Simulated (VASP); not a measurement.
# GaCuSe2: convergence with the k-mesh and smearing, part 3 of 4

A convergence test on GaCuSe2: the k-mesh and smearing. The series runs use PBEsol. The start is a cell from a database of measured crystal structures.

VASP 6.6.1; PBEsol; plane waves and PAW (Ga_d, Cu, Se).

Still holding for the runs below: Spin-orbit coupling is off here; it would split degenerate levels, and it lifts a valence top of Se p states by about 0.1 eV.

So far. Step 10 (Smearing: ISMEAR = -1, SIGMA = 0.01): The series starts at -4.2951 eV an atom and -0.75 GPa, after 15 cycles in 32 s. The entropy term T·S comes to 0.00 meV an atom in size. Step 11 (Smearing: ISMEAR = -1, SIGMA = 0.05): Against the run before the energy at zero width moves by +0.02 meV an atom and the pressure by -0.01 GPa, after 16 cycles in 36 s. The entropy term T·S comes to 0.08 meV an atom in size.

## 12. Smearing: ISMEAR = -1, SIGMA = 0.1

File INCAR:

```
SYSTEM = GaCuSe2
PREC = Accurate
ENCUT = 400
EDIFF = 1E-06
NELM = 100
ISMEAR = -1
SIGMA = 0.1
LREAL = .FALSE.
ALGO = Normal
GGA = PS
NBANDS = 44
LASPH = .TRUE.
LORBIT = 11
LWAVE = .FALSE.
LCHARG = .FALSE.
KPAR = 8
ISIF = 2
```

File POSCAR:

```
GaCuSe2
1.0
   -2.8095500000      2.8095500000      5.5130000000
    2.8095500000     -2.8095500000      5.5130000000
    2.8095500000      2.8095500000     -5.5130000000
Ga Cu Se
2 2 4
Direct
    0.5000000000      0.5000000000      0.0000000000
    0.2500000000      0.7500000000      0.5000000000
    0.0000000000      0.0000000000      0.0000000000
    0.7500000000      0.2500000000      0.5000000000
    0.3750000000      0.3756200000      0.5006200000
    0.6243800000      0.1250000000      0.9993800000
    0.8750000000      0.8743800000      0.4993800000
    0.1256200000      0.6250000000      0.0006200000
```

File KPOINTS:

```
Automatic mesh
0
Gamma
6 6 6
0 0 0
```

Potentials, in the order of the species: Ga_d, Cu and Se (PBE family, release 64).

Run with:

```console
> mpirun -np 8 vasp_std
```

What it wrote:

```text
[... set-up lines as in an earlier step ...]
 entering main loop
       N       E                     dE             d eps       ncg     rms          rms(c)
DAV:   1     0.653128575612E+03    0.65313E+03   -0.26969E+04  2696   0.185E+03
DAV:   2     0.792280762289E+02   -0.57390E+03   -0.55615E+03  2704   0.496E+02
DAV:   3    -0.280557543113E+02   -0.10728E+03   -0.10401E+03  3288   0.192E+02
DAV:   4    -0.359773169971E+02   -0.79216E+01   -0.78255E+01  3688   0.519E+01
[...]
DAV:  14    -0.343620430848E+02    0.26041E-05   -0.71060E-05  3480   0.159E-01    0.796E-03
DAV:  15    -0.343620421780E+02    0.90682E-06   -0.11104E-05  3156   0.559E-02    0.204E-03
DAV:  16    -0.343620422665E+02   -0.88518E-07   -0.87878E-07  1724   0.937E-03
   1 F= -.34362042E+02 E0= -.34359997E+02  d E =-.409066E-02
```

Run time: 32 s. Hardware: 8 MPI ranks of Intel Xeon 6975P-C (Granite Rapids), shared host; peak memory 3.2 GiB.

From OUTCAR (step 12):

```text
  Total       -0.8682252     -0.8682252     -0.6136383      0.0000000     -0.0000000      0.0000000
  in kB       -7.9913743     -7.9913743     -5.6480887      0.0000000     -0.0000000      0.0000000
  external PRESSURE =      -7.2102791 kB  Pullay stress =       0.0000000 kB

 POSITION                                       TOTAL-FORCE (eV/Angst)
 -----------------------------------------------------------------------------------
      0.00000      0.00000      5.51300        -0.000000      0.000000     -0.000000
      2.80955     -0.00000      2.75650         0.000000      0.000000      0.000000
      0.00000      0.00000      0.00000         0.000000      0.000000      0.000000
     -0.00000      2.80955      2.75650         0.000000      0.000000      0.000000
      1.40826      1.40478      1.37825        -0.414617      0.000000      0.000000
      1.40477      4.21084     -1.37825        -0.000000      0.414617      0.000000
      1.40129      1.40477      6.89125         0.414617      0.000000      0.000000
      1.40478     -1.40129      4.13475        -0.000000     -0.414617      0.000000
 -----------------------------------------------------------------------------------
    total drift:                               -0.000006     -0.000006     -0.000008

  FREE ENERGIE OF THE ION-ELECTRON SYSTEM (eV)
  ---------------------------------------------------
  free  energy   TOTEN  =       -34.3620422665 eV

  energy  without entropy=      -34.3579516067  energy(sigma->0) =      -34.35999694

[... 2 parts as in an earlier step ...]

[... 1 further part left out ...]
[key lines of the parts left out:]
E-fermi :   4.1288
```

Against the run before the energy at zero width moves by +0.04 meV an atom and the pressure by +0.04 GPa, after 16 cycles in 32 s. The entropy term T·S comes to 0.51 meV an atom in size.

## 13. Smearing: ISMEAR = -1, SIGMA = 0.2

INCAR: that of step 12 with these lines changed.

```diff
@@ -6,3 +6,3 @@
 ISMEAR = -1
-SIGMA = 0.1
+SIGMA = 0.2
 LREAL = .FALSE.
```

POSCAR is that of step 12.

KPOINTS is that of step 12.

Run with:

```console
> mpirun -np 8 vasp_std
```

What it wrote:

```text
[... set-up lines as in an earlier step ...]
 entering main loop
       N       E                     dE             d eps       ncg     rms          rms(c)
DAV:   1     0.653059531123E+03    0.65306E+03   -0.26969E+04  2696   0.185E+03
DAV:   2     0.791430317870E+02   -0.57392E+03   -0.55616E+03  2704   0.496E+02
DAV:   3    -0.280879483152E+02   -0.10723E+03   -0.10402E+03  3288   0.192E+02
DAV:   4    -0.360435376780E+02   -0.79556E+01   -0.78394E+01  3688   0.519E+01
[...]
DAV:  13    -0.343719198175E+02   -0.16881E-04   -0.23947E-04  3852   0.193E-01    0.189E-02
DAV:  14    -0.343719161706E+02    0.36469E-05   -0.59069E-05  3784   0.149E-01    0.467E-03
DAV:  15    -0.343719161983E+02   -0.27661E-07   -0.65639E-06  3092   0.321E-02
   1 F= -.34371916E+02 E0= -.34349406E+02  d E =-.450207E-01
```

Elapsed: 29 s, on 8 MPI ranks; peak memory 3.2 GiB.

Parts of OUTCAR (step 13):

```text
  Total       -0.8429800     -0.8429800     -0.5790426      0.0000000     -0.0000000      0.0000000
  in kB       -7.7590105     -7.7590105     -5.3296610      0.0000000     -0.0000000      0.0000000
  external PRESSURE =      -6.9492273 kB  Pullay stress =       0.0000000 kB

 POSITION                                       TOTAL-FORCE (eV/Angst)
 -----------------------------------------------------------------------------------
      0.00000      0.00000      5.51300        -0.000000     -0.000000      0.000000
      2.80955     -0.00000      2.75650         0.000000     -0.000000      0.000000
      0.00000      0.00000      0.00000         0.000000     -0.000000     -0.000000
     -0.00000      2.80955      2.75650        -0.000000     -0.000000     -0.000000
      1.40826      1.40478      1.37825        -0.422826     -0.000000     -0.000000
      1.40477      4.21084     -1.37825        -0.000000      0.422826     -0.000000
      1.40129      1.40477      6.89125         0.422826     -0.000000     -0.000000
      1.40478     -1.40129      4.13475         0.000000     -0.422826     -0.000000
 -----------------------------------------------------------------------------------
    total drift:                               -0.000006     -0.000006     -0.000008

  FREE ENERGIE OF THE ION-ELECTRON SYSTEM (eV)
  ---------------------------------------------------
  free  energy   TOTEN  =       -34.3719161983 eV

  energy  without entropy=      -34.3268954669  energy(sigma->0) =      -34.34940583

[... 2 parts as in an earlier step ...]

[... 1 further part left out ...]
[key lines of the parts left out:]
E-fermi :   4.4077
```

Against the run before the energy at zero width moves by +1.32 meV an atom and the pressure by +0.03 GPa, after 15 cycles in 29 s. The entropy term T·S comes to 5.63 meV an atom in size.

## 14. Smearing: ISMEAR = -1, SIGMA = 0.5

INCAR: that of step 13 with these lines changed.

```diff
@@ -6,3 +6,3 @@
 ISMEAR = -1
-SIGMA = 0.2
+SIGMA = 0.5
 LREAL = .FALSE.
```

POSCAR is that of step 13.

KPOINTS is that of step 13.

Run with:

```console
> mpirun -np 8 vasp_std
```

What it wrote:

```text
[... set-up lines as in an earlier step ...]
 entering main loop
       N       E                     dE             d eps       ncg     rms          rms(c)
DAV:   1     0.652560388100E+03    0.65256E+03   -0.26969E+04  2696   0.185E+03
DAV:   2     0.785012396273E+02   -0.57406E+03   -0.55628E+03  2704   0.496E+02
DAV:   3    -0.289009162025E+02   -0.10740E+03   -0.10395E+03  3288   0.192E+02
DAV:   4    -0.372099176908E+02   -0.83090E+01   -0.80898E+01  3688   0.522E+01
[...]
DAV:  13    -0.347991242189E+02    0.28261E-04   -0.27082E-04  3904   0.252E-01    0.173E-02
DAV:  14    -0.347991246782E+02   -0.45931E-06   -0.38014E-05  3984   0.911E-02    0.583E-03
DAV:  15    -0.347991249732E+02   -0.29500E-06   -0.96419E-06  3168   0.501E-02
   1 F= -.34799125E+02 E0= -.34048164E+02  d E =-.150192E+01
```

Wall time 32 s (8 MPI ranks); peak memory 3.2 GiB.

Parts of OUTCAR (step 14):

```text
  Total        0.7450348      0.7450348      1.1332013      0.0000000      0.0000000      0.0000000
  in kB        6.8574973      6.8574973     10.4302842      0.0000000      0.0000000      0.0000000
  external PRESSURE =       8.0484263 kB  Pullay stress =       0.0000000 kB

 POSITION                                       TOTAL-FORCE (eV/Angst)
 -----------------------------------------------------------------------------------
      0.00000      0.00000      5.51300         0.000000      0.000000     -0.000000
      2.80955     -0.00000      2.75650        -0.000000      0.000000     -0.000000
      0.00000      0.00000      0.00000        -0.000000      0.000000      0.000000
     -0.00000      2.80955      2.75650        -0.000000      0.000000     -0.000000
      1.40826      1.40478      1.37825        -0.558569      0.000000      0.000000
      1.40477      4.21084     -1.37825         0.000000      0.558569     -0.000000
      1.40129      1.40477      6.89125         0.558569      0.000000     -0.000000
      1.40478     -1.40129      4.13475        -0.000000     -0.558569      0.000000
 -----------------------------------------------------------------------------------
    total drift:                               -0.000006     -0.000006     -0.000008

  FREE ENERGIE OF THE ION-ELECTRON SYSTEM (eV)
  ---------------------------------------------------
  free  energy   TOTEN  =       -34.7991249732 eV

  energy  without entropy=      -33.2972039838  energy(sigma->0) =      -34.04816448

[... 2 parts as in an earlier step ...]

[... 1 further part left out ...]
[key lines of the parts left out:]
E-fermi :   4.5063
```

Against the run before the energy at zero width moves by +37.66 meV an atom and the pressure by +1.50 GPa, after 15 cycles in 32 s. The entropy term T·S comes to 187.74 meV an atom in size.

## 15. Smearing: ISMEAR = 2, SIGMA = 0.01

INCAR: that of step 14 with these lines changed.

```diff
@@ -5,4 +5,4 @@
 NELM = 100
-ISMEAR = -1
-SIGMA = 0.5
+ISMEAR = 2
+SIGMA = 0.01
 LREAL = .FALSE.
```

POSCAR is that of step 14.

KPOINTS is that of step 14.

Run with:

```console
> mpirun -np 8 vasp_std
```

What it wrote:

```text
[... set-up lines as in an earlier step ...]
 entering main loop
       N       E                     dE             d eps       ncg     rms          rms(c)
DAV:   1     0.653151298370E+03    0.65315E+03   -0.26969E+04  2696   0.185E+03
DAV:   2     0.792617566421E+02   -0.57389E+03   -0.55607E+03  2704   0.496E+02
DAV:   3    -0.280542913541E+02   -0.10732E+03   -0.10394E+03  3288   0.192E+02
DAV:   4    -0.359718552512E+02   -0.79176E+01   -0.78244E+01  3688   0.519E+01
[...]
DAV:  13    -0.343604495296E+02   -0.15244E-04   -0.10535E-04  3892   0.109E-01    0.164E-02
DAV:  14    -0.343604503987E+02   -0.86904E-06   -0.56023E-05  3400   0.141E-01    0.629E-03
DAV:  15    -0.343604499119E+02    0.48681E-06   -0.85357E-06  2924   0.527E-02
   1 F= -.34360450E+02 E0= -.34360450E+02  d E =-.797601E-28
```

Wall time 32 s (8 MPI ranks); peak memory 3.2 GiB.

From OUTCAR (step 15):

```text
  Total       -0.8961934     -0.8961934     -0.6432616      0.0000000     -0.0000000      0.0000000
  in kB       -8.2488009     -8.2488009     -5.9207498      0.0000000     -0.0000000      0.0000000
  external PRESSURE =      -7.4727838 kB  Pullay stress =       0.0000000 kB

 POSITION                                       TOTAL-FORCE (eV/Angst)
 -----------------------------------------------------------------------------------
      0.00000      0.00000      5.51300         0.000000      0.000000     -0.000000
      2.80955     -0.00000      2.75650         0.000000      0.000000      0.000000
      0.00000      0.00000      0.00000         0.000000      0.000000      0.000000
     -0.00000      2.80955      2.75650         0.000000      0.000000     -0.000000
      1.40826      1.40478      1.37825        -0.411993      0.000000     -0.000000
      1.40477      4.21084     -1.37825        -0.000000      0.411993      0.000000
      1.40129      1.40477      6.89125         0.411993      0.000000      0.000000
      1.40478     -1.40129      4.13475         0.000000     -0.411993     -0.000000
 -----------------------------------------------------------------------------------
    total drift:                               -0.000006     -0.000006     -0.000008

  FREE ENERGIE OF THE ION-ELECTRON SYSTEM (eV)
  ---------------------------------------------------
  free  energy   TOTEN  =       -34.3604499119 eV

  energy  without entropy=      -34.3604499119  energy(sigma->0) =      -34.36044991

[... 2 parts as in an earlier step ...]

[... 1 further part left out ...]
[key lines of the parts left out:]
E-fermi :   3.9648
```

Methfessel-Paxton smearing is not meant for a cell with a gap.

Against the first of the series the energy at zero width stays within 0.01 meV an atom and the pressure within 0.01 GPa, after 15 cycles in 32 s. The entropy term T·S comes to 0.00 meV an atom in size.

## 16. Smearing: ISMEAR = 2, SIGMA = 0.05

INCAR: that of step 15 with these lines changed.

```diff
@@ -6,3 +6,3 @@
 ISMEAR = 2
-SIGMA = 0.01
+SIGMA = 0.05
 LREAL = .FALSE.
```

POSCAR is that of step 15.

KPOINTS is that of step 15.

Run with:

```console
> mpirun -np 8 vasp_std
```

What it wrote:

```text
[... set-up lines as in an earlier step ...]
 entering main loop
       N       E                     dE             d eps       ncg     rms          rms(c)
DAV:   1     0.653151014949E+03    0.65315E+03   -0.26969E+04  2696   0.185E+03
DAV:   2     0.792617796586E+02   -0.57389E+03   -0.55606E+03  2704   0.496E+02
DAV:   3    -0.280542248685E+02   -0.10732E+03   -0.10393E+03  3288   0.192E+02
DAV:   4    -0.359717634909E+02   -0.79175E+01   -0.78243E+01  3688   0.519E+01
[...]
DAV:  13    -0.343604394841E+02   -0.15309E-04   -0.10520E-04  3892   0.109E-01    0.165E-02
DAV:  14    -0.343604377657E+02    0.17184E-05   -0.56490E-05  3392   0.142E-01    0.634E-03
DAV:  15    -0.343604372668E+02    0.49890E-06   -0.86476E-06  2932   0.531E-02
   1 F= -.34360437E+02 E0= -.34360440E+02  d E =0.110179E-04
```

Elapsed: 32 s, on 8 MPI ranks; peak memory 3.2 GiB; 3.3 min of CPU time.

From OUTCAR (step 16):

```text
  Total       -0.8961042     -0.8961042     -0.6431601      0.0000000      0.0000000      0.0000000
  in kB       -8.2479800     -8.2479800     -5.9198151      0.0000000      0.0000000      0.0000000
  external PRESSURE =      -7.4719250 kB  Pullay stress =       0.0000000 kB

 POSITION                                       TOTAL-FORCE (eV/Angst)
 -----------------------------------------------------------------------------------
      0.00000      0.00000      5.51300         0.000000     -0.000000      0.000000
      2.80955     -0.00000      2.75650         0.000000     -0.000000     -0.000000
      0.00000      0.00000      0.00000         0.000000     -0.000000      0.000000
     -0.00000      2.80955      2.75650        -0.000000     -0.000000      0.000000
      1.40826      1.40478      1.37825        -0.411994     -0.000000      0.000000
      1.40477      4.21084     -1.37825         0.000000      0.411994      0.000000
      1.40129      1.40477      6.89125         0.411994     -0.000000      0.000000
      1.40478     -1.40129      4.13475        -0.000000     -0.411994      0.000000
 -----------------------------------------------------------------------------------
    total drift:                               -0.000006     -0.000006     -0.000008

  FREE ENERGIE OF THE ION-ELECTRON SYSTEM (eV)
  ---------------------------------------------------
  free  energy   TOTEN  =       -34.3604372668 eV

  energy  without entropy=      -34.3604482847  energy(sigma->0) =      -34.36044002

[... 2 parts as in an earlier step ...]

[... 1 further part left out ...]
[key lines of the parts left out:]
E-fermi :   3.9180
```

Against the run before the energy at zero width stays within 0.01 meV an atom and the pressure within 0.01 GPa, after 15 cycles in 32 s. The entropy term T·S comes to 0.00 meV an atom in size.

## 17. Smearing: ISMEAR = 2, SIGMA = 0.1

INCAR: that of step 16 with these lines changed.

```diff
@@ -6,3 +6,3 @@
 ISMEAR = 2
-SIGMA = 0.05
+SIGMA = 0.1
 LREAL = .FALSE.
```

POSCAR is that of step 16.

KPOINTS is that of step 16.

Run with:

```console
> mpirun -np 8 vasp_std
```

What it wrote:

```text
[... set-up lines as in an earlier step ...]
 entering main loop
       N       E                     dE             d eps       ncg     rms          rms(c)
DAV:   1     0.653150427551E+03    0.65315E+03   -0.26969E+04  2696   0.185E+03
DAV:   2     0.792613896121E+02   -0.57389E+03   -0.55608E+03  2704   0.496E+02
DAV:   3    -0.280540641422E+02   -0.10732E+03   -0.10393E+03  3288   0.192E+02
DAV:   4    -0.359716872642E+02   -0.79176E+01   -0.78241E+01  3688   0.519E+01
[...]
DAV:  13    -0.343604263573E+02   -0.15345E-04   -0.10493E-04  3892   0.108E-01    0.165E-02
DAV:  14    -0.343604246385E+02    0.17189E-05   -0.56252E-05  3400   0.142E-01    0.630E-03
DAV:  15    -0.343604241521E+02    0.48639E-06   -0.86026E-06  2940   0.529E-02
   1 F= -.34360424E+02 E0= -.34360430E+02  d E =0.230054E-04
```

Wall time 32 s (8 MPI ranks); peak memory 3.2 GiB; 3.3 min of CPU time.

From OUTCAR (step 17):

```text
  Total       -0.8967896     -0.8967896     -0.6433440      0.0000000     -0.0000000      0.0000000
  in kB       -8.2542886     -8.2542886     -5.9215079      0.0000000     -0.0000000      0.0000000
  external PRESSURE =      -7.4766950 kB  Pullay stress =       0.0000000 kB

 POSITION                                       TOTAL-FORCE (eV/Angst)
 -----------------------------------------------------------------------------------
      0.00000      0.00000      5.51300        -0.000000     -0.000000      0.000000
      2.80955     -0.00000      2.75650        -0.000000     -0.000000     -0.000000
      0.00000      0.00000      0.00000        -0.000000     -0.000000      0.000000
     -0.00000      2.80955      2.75650        -0.000000     -0.000000     -0.000000
      1.40826      1.40478      1.37825        -0.411883     -0.000000      0.000000
      1.40477      4.21084     -1.37825        -0.000000      0.411883     -0.000000
      1.40129      1.40477      6.89125         0.411883     -0.000000     -0.000000
      1.40478     -1.40129      4.13475        -0.000000     -0.411883      0.000000
 -----------------------------------------------------------------------------------
    total drift:                               -0.000006     -0.000006     -0.000008

  FREE ENERGIE OF THE ION-ELECTRON SYSTEM (eV)
  ---------------------------------------------------
  free  energy   TOTEN  =       -34.3604241521 eV

  energy  without entropy=      -34.3604471575  energy(sigma->0) =      -34.36042990

[... 2 parts as in an earlier step ...]

[... 1 further part left out ...]
[key lines of the parts left out:]
E-fermi :   3.9976
```

Against the run before the energy at zero width stays within 0.01 meV an atom and the pressure within 0.01 GPa, after 15 cycles in 32 s. The entropy term T·S comes to 0.00 meV an atom in size.

(Part 3 of 4 ends here.)

[Lines on the potential files, build, host, timing and source positions are cut from VASP's logs without a mark.]

[Logs are printed without paths, hosts, clocks, repeated set-up lines and the standing remarks that a program may print on its own settings, such as how far it seeks lower states.]

[Hosts, paths, dates, database ids (printed as entryN), source tags and the programs' standing remarks are cut or masked in the printed files.]

[A measured line is paired with the nearest computed mode of its activity, which favours agreement.]

[In band tables of VASP the shares of atoms and orbitals are scaled to a sum of 1 inside the atoms' spheres.]
